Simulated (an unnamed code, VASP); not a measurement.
# GaN in two plane-wave programs, part 2 of 2

Wanted: the spread between two codes on one cell, functional and k mesh. The cell is taken from a series of runs on this material, whose earlier steps may have relaxed, scaled, displaced or heated it; both programs get it as it stands.

VASP 6.6.1 and the unnamed code.

So far: Set-up; VASP: zone-centre phonons, LDA.

## Step 3: unnamed code: zone-centre phonons, LDA

Level of this step: the unnamed code beside VASP: Kohn-Sham DFT, plane waves, LDA (unnamed code).

The unnamed code runs on its PAW soft_1 files.

The same cell, functional (in two slightly different forms) and mesh now go to the unnamed code, which takes its cutoff from its data sets.

Contents of input.yaml:

```yaml
crystal:
  lattice:
    - [0.0, 2.2276025128, 2.2276025128]
    - [2.2276025128, 0.0, 2.2276025128]
    - [2.2276025128, 2.2276025128, 0.0]
  atoms:
    - { symbol: Ga, position: [0.0, 0.0, 0.0] }
    - { symbol: "N", position: [0.75, 0.75, 0.75] }
kpoints:
  mp_grid: { grid: [12, 12, 12] }
hamiltonian:
  xc: lda
  pseudopotentials: { kind: paw, paw: { folder: soft_1 }, xc_functional: pbe }
scf:
  occupations: { method: fixed }
output:
  eigenvalues: true
phonons:
  method: dfpt
  dielectric: true
  rigid_motions: translations
  raman: true
```

The run is started by

```bash
$ dft run input.yaml --threads 4 --pin off --max-ram 10240MiB --backend cpu --events-out ev --progress --plain --runs-dir out
```

Numbers of over 12 decimals in the logs are rounded to 6 here.

Log:

```text
Engine: dft, x86_64-unknown-linux-gnu
Pseudopotentials: kind: paw
Pseudopotential: Ga, paw, valence charge 13, recommended cutoff 420 eV (normal), soft_1/Ga.paw
Pseudopotential: N, paw, valence charge 5, recommended cutoff 420 eV (normal), soft_1/N.paw
Functional definition: SPW92
  exchange = slater_x
  correlation = pw_c
Crystal: 2 atoms, lattice volume = 22.108 Å³
Basis set: ecut = 420 eV, 411 PW (Γ), exchange–correlation on 48×48×48 points (8 copies of the dense FFT grid, shifted against one another)
Bands: 13, of which v1, the nominal top of the filled ones, is band 9 counted from 1 (8 counted from 0)
Symmetry: 24 space group operations
k-points: 280 of 1728 (irreducible under 4 space group operations, time reversal used)
Non-local potential: Ga, projectors of the file, l = 0: 2, l = 1: 2, l = 2: 3, l = 3: 1
Non-local potential: N, projectors of the file, l = 0: 2, l = 1: 2, l = 2: 1
PAW form: soft (Blöchl's): semilocal exchange-correlation on the pseudo side does not see the compensation charge
PAW frozen core: Ga, regenerated for the run's functional, and the local potential with it (the file was generated under x = pbe(κ = 0.804, μ = 0.219515), c = pbe(β = 0.066725))
PAW frozen core: N, regenerated for the run's functional, and the local potential with it (the file was generated under x = pbe(κ = 0.804, μ = 0.219515), c = pbe(β = 0.066725))
PAW one-centre angular grid: Ga, 590 points (default); XC on 64 Gauss nodes
PAW one-centre angular grid: N, 110 points (default); XC on 64 Gauss nodes
Initial density: superposition of atomic densities (chi_scale 0.1, normalization cell, long waves kept (reshape's long-wave potential 0.00 eV rms))
Initial wavefunctions: pseudopotential atomic-orbital guess
Functional: x = slater, c = lda
SCF iter   1: F=—  HF=-4082.731356 eV  |F-HF|=—  |Δ(HF+E_count)|=         —  Δρ=1.07e-1  dr2=2.22e0  ethr=3.10e-3  ⟨swp⟩=4.0  Hψ=16111  notcnv=0  defer=370
preconditioner: auto → none  [insulator: Δε(μ)=2.844 eV  Ē_g=19.318 eV  n_scr=8 (ndim 8)  ℏωp=33.5 eV  f_vac=0.000  ε∞_Penn≈4.0]
SCF iter   2: F=—  HF=-4082.215355 eV  |F-HF|=—  |Δ(HF+E_count)|=   5.16e-1  Δρ=5.88e-2  dr2=4.71e-1  ethr=3.10e-3  ⟨swp⟩=2.1  Hψ=8718  notcnv=0  defer=85
SCF iter   3: F=—  HF=-4082.098833 eV  |F-HF|=—  |Δ(HF+E_count)|=   1.17e-1  Δρ=1.90e-2  dr2=3.99e-2  ethr=2.62e-3  ⟨swp⟩=2.0  Hψ=5118  notcnv=0  defer=558
SCF iter   4: F=—  HF=-4082.090621 eV  |F-HF|=—  |Δ(HF+E_count)|=   8.21e-3  Δρ=7.72e-3  dr2=5.67e-3  ethr=2.22e-4  ⟨swp⟩=2.0  Hψ=7093  notcnv=0  defer=558
SCF iter   5: F=—  HF=-4082.087862 eV  |F-HF|=—  |Δ(HF+E_count)|=   2.76e-3  Δρ=8.67e-4  dr2=4.62e-5  ethr=3.15e-5  ⟨swp⟩=2.0  Hψ=6635  notcnv=0  defer=558
SCF iter   6: F=—  HF=-4082.087849 eV  |F-HF|=—  |Δ(HF+E_count)|=   1.25e-5  Δρ=1.30e-4  dr2=1.72e-6  ethr=2.57e-7  ⟨swp⟩=2.0  Hψ=5384  notcnv=0  defer=28
SCF iter   7: F=—  HF=-4082.087849 eV  |F-HF|=—  |Δ(HF+E_count)|=   4.83e-7  Δρ=1.20e-5  dr2=1.45e-8  ethr=9.58e-9  ⟨swp⟩=2.3  Hψ=5003  notcnv=0
SCF iter   8: F=-4082.087849 eV  HF=-4082.087849 eV  |F-HF|=6.55e-11  |Δ(HF+E_count)|=   1.81e-9  Δρ=7.53e-7  dr2=7.51e-11  ethr=1.00e-12  ⟨swp⟩=5.6  Hψ=22421  notcnv=0
SCF 1 converged in 8 iterations: F = -4082.087849 eV  dr2 = 7.51e-11
  greatest PAW one-centre occupation: 0.996 electrons in one spin orbital (limit 2), on the Ga atom at site 0 (counted from 0), in its partial waves of l = 2
NSCF: frozen V_eff on 1 k-points
DFPT response loops at Γ: preconditioner auto → none (the input reference at scf.mixing.eps_inf says where Resta's filter doesn't serve); β = 0.50; Broyden in place of MSR1
── the response to a field inside a basis, on 12×12×12 k-points: an SCF that follows is theirs, and a resumed run solves both again ──
Bands: 10, of which v1, the nominal top of the filled ones, is band 9 counted from 1 (8 counted from 0)
k-points: 182
Initial density: handed on by an earlier stage of this run
Initial wavefunctions: pseudopotential atomic-orbital guess (no wavefunctions were taken with the density)
Eigensolver: Dense (182 Hₖ)
SCF iter   1: F=—  HF=-4082.089785 eV  |F-HF|=—  |Δ(HF+E_count)|=         —  Δρ=4.95e-4  dr2=9.42e-6  ethr=1.00e-1
preconditioner: auto → none  [insulator: Δε(μ)=2.015 eV  Ē_g=15.411 eV  n_scr=8 (ndim 8)  ℏωp=33.5 eV  f_vac=0.000  ε∞_Penn≈5.7]
SCF iter   2: F=—  HF=-4082.089784 eV  |F-HF|=—  |Δ(HF+E_count)|=   1.14e-6  Δρ=2.71e-4  dr2=4.47e-6  ethr=5.23e-8
SCF iter   3: F=—  HF=-4082.089785 eV  |F-HF|=—  |Δ(HF+E_count)|=   1.10e-6  Δρ=1.11e-4  dr2=2.33e-6  ethr=2.48e-8
SCF iter   4: F=—  HF=-4082.089784 eV  |F-HF|=—  |Δ(HF+E_count)|=   1.03e-6  Δρ=1.33e-5  dr2=1.49e-8  ethr=1.30e-8
SCF iter   5: F=—  HF=-4082.089784 eV  |F-HF|=—  |Δ(HF+E_count)|=  9.75e-10  Δρ=5.05e-6  dr2=1.54e-9  ethr=8.25e-11
SCF iter   6: F=-4082.089784 eV  HF=-4082.089784 eV  |F-HF|=4.55e-13  |Δ(HF+E_count)|=  9.28e-11  Δρ=4.94e-7  dr2=1.48e-11  ethr=8.57e-12
SCF 1 converged in 6 iterations: F = -4082.089784 eV  dr2 = 1.48e-11
DFPT response loops at Γ: mixed as the last ones told, above
DFPT response loops at Γ: mixed as the last ones told, above
SCF converged after 8 iterations
Free energy (F): -4082.087849 eV
Harris-Foulkes:  -4082.087849 eV  (|F-HF|=6.55e-11)
Internal energy: -4082.087849 eV  (E = F + TS)
E sigma→0 (E₀):  -4082.087849 eV
Fermi energy:    9.805448 eV
--- Per-component energies (eV) ---
  E_band       = -4.800942
  E_kinetic    = 241.784279
  E_local      = -1390.187827  (includes V_loc(G=0)·N_el)
  E_nonlocal   = -51.791384
  E_hartree    = 883.351284
  E_xc         = -121.845973
  E_vxc        = -131.438458  (∫ρ·V_xc dr)
  E_paw        = -2039.316926  (= ΣΔE_a)
  E_vpaw       = -439.870965  (= ΣTr[D̂ρ^β])
  E_aug_tail   = 0.000639  (compensation charges beyond the density's cutoff)
  E_ewald      = -1605.890464
  E_core_change = 1.808525  (= ΣΔE_core)
  E_smearing   = -0.000000  (= −TS)
  E_closure    = 0.000000  (closes the sum)
  Σ components = -4082.087849   (vs F -4082.087849, Δ=0.00e0)
--- Band table (eV; the first three rows and the last of 280) ---
  k-point 0: bands = [... 5 lower, -3.4683, 9.8054, 9.8054, 9.8054, 11.7667, 20.1474, 20.1474, 20.1474]
  k-point 1: bands = [... 5 lower, -3.4695, 8.9955, 9.7252, 9.7252, 12.3903, 19.7771, 20.2706, 20.2706]
  k-point 2: bands = [... 5 lower, -3.4701, 7.5114, 9.5173, 9.5173, 13.3165, 19.0935, 20.5188, 20.5188]
  k-point 279: bands = [... 5 lower, -1.2721, 3.8936, 5.9120, 5.9422, 15.9946, 18.3826, 20.2309, 20.8609]
--- Phonons (Γ-DFPT): 2 representative perturbations + reference, on 280 of 1728 k-points (Σ response iterations 6) ---
  k mesh reduced under 4 symmetry operations, with k and −k counted as one. Each operation leaves every solved perturbation unchanged. A smaller set is not considered because the run solves the response to a homogeneous field
  ASR residual: 3.851e-4 → 0.000e0 eV/Å²; symmetrization residual: 1.094e-6 eV/Å²
  ASR residual per site (eV/Å²): 3.48e-4 3.85e-4
  Γ frequencies (cm⁻¹): 0.00 0.00 0.00 552.51 552.51 552.51
  ε∞ (high-frequency dielectric tensor):
        5.757653     0.000000     0.000000
        0.000000     5.757653     0.000000
        0.000000     0.000000     5.757653
  ε⁰ (static dielectric tensor: ions relaxed, cell fixed):
       10.088373     0.000000     0.000000
        0.000000    10.088373     0.000000
        0.000000     0.000000    10.088373
  ε⁰ − ε∞ (ionic part):
        4.330720     0.000000     0.000000
        0.000000     4.330720     0.000000
        0.000000     0.000000     4.330720
  softest optical mode at Γ: 552.51 cm⁻¹; the repairs (sum rule, projections) moved no ω² at Γ by more than (2.76 cm⁻¹)²
  Born effective charges Z* (e; rows j = field, columns β = displacement):
    site 0:
         2.63211   -0.00000   -0.00000
         0.00000    2.63211    0.00000
         0.00000    0.00000    2.63211
    site 1:
        -2.63211    0.00000    0.00000
        -0.00000   -2.63211   -0.00000
        -0.00000   -0.00000   -2.63211
  Z* charge neutrality: 5.258e-4 e pre-enforcement
  solved inside a basis spanned on kpoints, on 12×12×12 k-points transformed towards the longest dipole: ε∞ is read to err by 1.5e-2, Z* by 1.4e-2 e (field_mesh: kpoints solves on kpoints); Z* is corrected for what the basis lacks
  Raman tensors (in the event stream and the table raman_tensors.tsv): an entry may err by 2.4e-3 Å², one of the second-order susceptibility by 9.9e-3 pm/V (basis, points and sum rule); their sum over the sites missed zero by 1.063e-5 Å² ahead of its enforcement
  optical modes at Γ without the LO–TO term, one row a degenerate level:
      ω (cm⁻¹)  modes    IR ((D/Å)²/amu)  static Raman (Å⁴/amu)  depolarisation
        552.51      3            41.1103                26.6688           0.750
  optical modes at Γ + LO–TO along q̂ = [1.0000, 0.0000, 0.0000]:
      ω (cm⁻¹)  modes    IR ((D/Å)²/amu)  static Raman (Å⁴/amu)  depolarisation
        552.51      2            27.4068                17.7792           0.750
        731.36      1            13.7034                19.8597           0.750
  optical modes at Γ + LO–TO along q̂ = [0.0000, 1.0000, 0.0000]:
      ω (cm⁻¹)  modes    IR ((D/Å)²/amu)  static Raman (Å⁴/amu)  depolarisation
        552.51      2            27.4068                17.7792           0.750
        731.36      1            13.7034                19.8597           0.750
  optical modes at Γ + LO–TO along q̂ = [0.0000, 0.0000, 1.0000]:
      ω (cm⁻¹)  modes    IR ((D/Å)²/amu)  static Raman (Å⁴/amu)  depolarisation
        552.51      2            27.4068                17.7792           0.750
        731.36      1            13.7034                19.8597           0.750
```

It took 56 s on 4 threads of Intel Xeon Platinum 8488C (Sapphire Rapids), shared host; peak memory 1.1 GiB.

In the SCF lines HF is the Harris–Foulkes energy and dr2 the Hartree energy of the density residual, in eV; the loop may stop once dr2 is under the threshold and the program's other checks hold. Hψ counts applications of the Hamiltonian.

## Step 4: Side by side

Known differences besides the potentials themselves: fixed occupations in the unnamed code, narrow Gaussian smearing in VASP; VASP's response is taken on the typed mesh, the unnamed code refines its own for the field response alone; the cutoff is 420 eV in the unnamed code and 600 eV in VASP; VASP's log shows a relativistic correction to its local exchange, the unnamed code's none; VASP's log repeats an internal error in its field response. Total energies have different zeros and are not compared.

The two programs side by side:

```csv
quantity,unnamed code,VASP,difference
ε∞ xx,5.76,5.71,+0.79 %
ε∞ yy,5.76,5.71,+0.79 %
ε∞ zz,5.76,5.71,+0.79 %
Born charge of Ga1 (mean of the diagonal) (e),2.63,2.63,+0.01
Born charge of N2 (mean of the diagonal) (e),-2.63,-2.63,-0.01
optical mode 1 to 3 (cm⁻¹),552.5,557.0,-0.81 %
```

Modes are paired by rising frequency, not by their patterns, so a pair may set unlike modes beside each other; they are those without the splitting of longitudinal modes.

## Step 5: Results

```yaml
r_m_s_difference_of_the_optical_zone_centre_modes_each_program_s_sorted_by_frequency_zone_centre_phonons_lda: 4.5 cm⁻¹
difference_in_optical_mode_1_to_3_zone_centre_phonons_lda: -0.8 %
```

In words: The r.m.s. difference of the optical zone-centre modes, each program's sorted by frequency is 4.5 cm⁻¹ (zone-centre phonons, LDA). Among the rows given in per cent, the largest difference of the zone-centre phonons, LDA pair is in optical mode 1 to 3, -0.8 %. How closely two codes agree says nothing of how well the functional describes the real material.

[Lines on the potential files, build, host, timing and source positions are cut from VASP's logs without a mark.]

[Logs are printed without paths, hosts, clocks, repeated set-up lines and the standing remarks that a program may print on its own settings, such as how far it seeks lower states.]

[Hosts, paths, dates, database ids (printed as entryN), source tags and the programs' standing remarks are cut or masked in the printed files.]

[VASP runs that did not converge can be left out without a line of their own.]
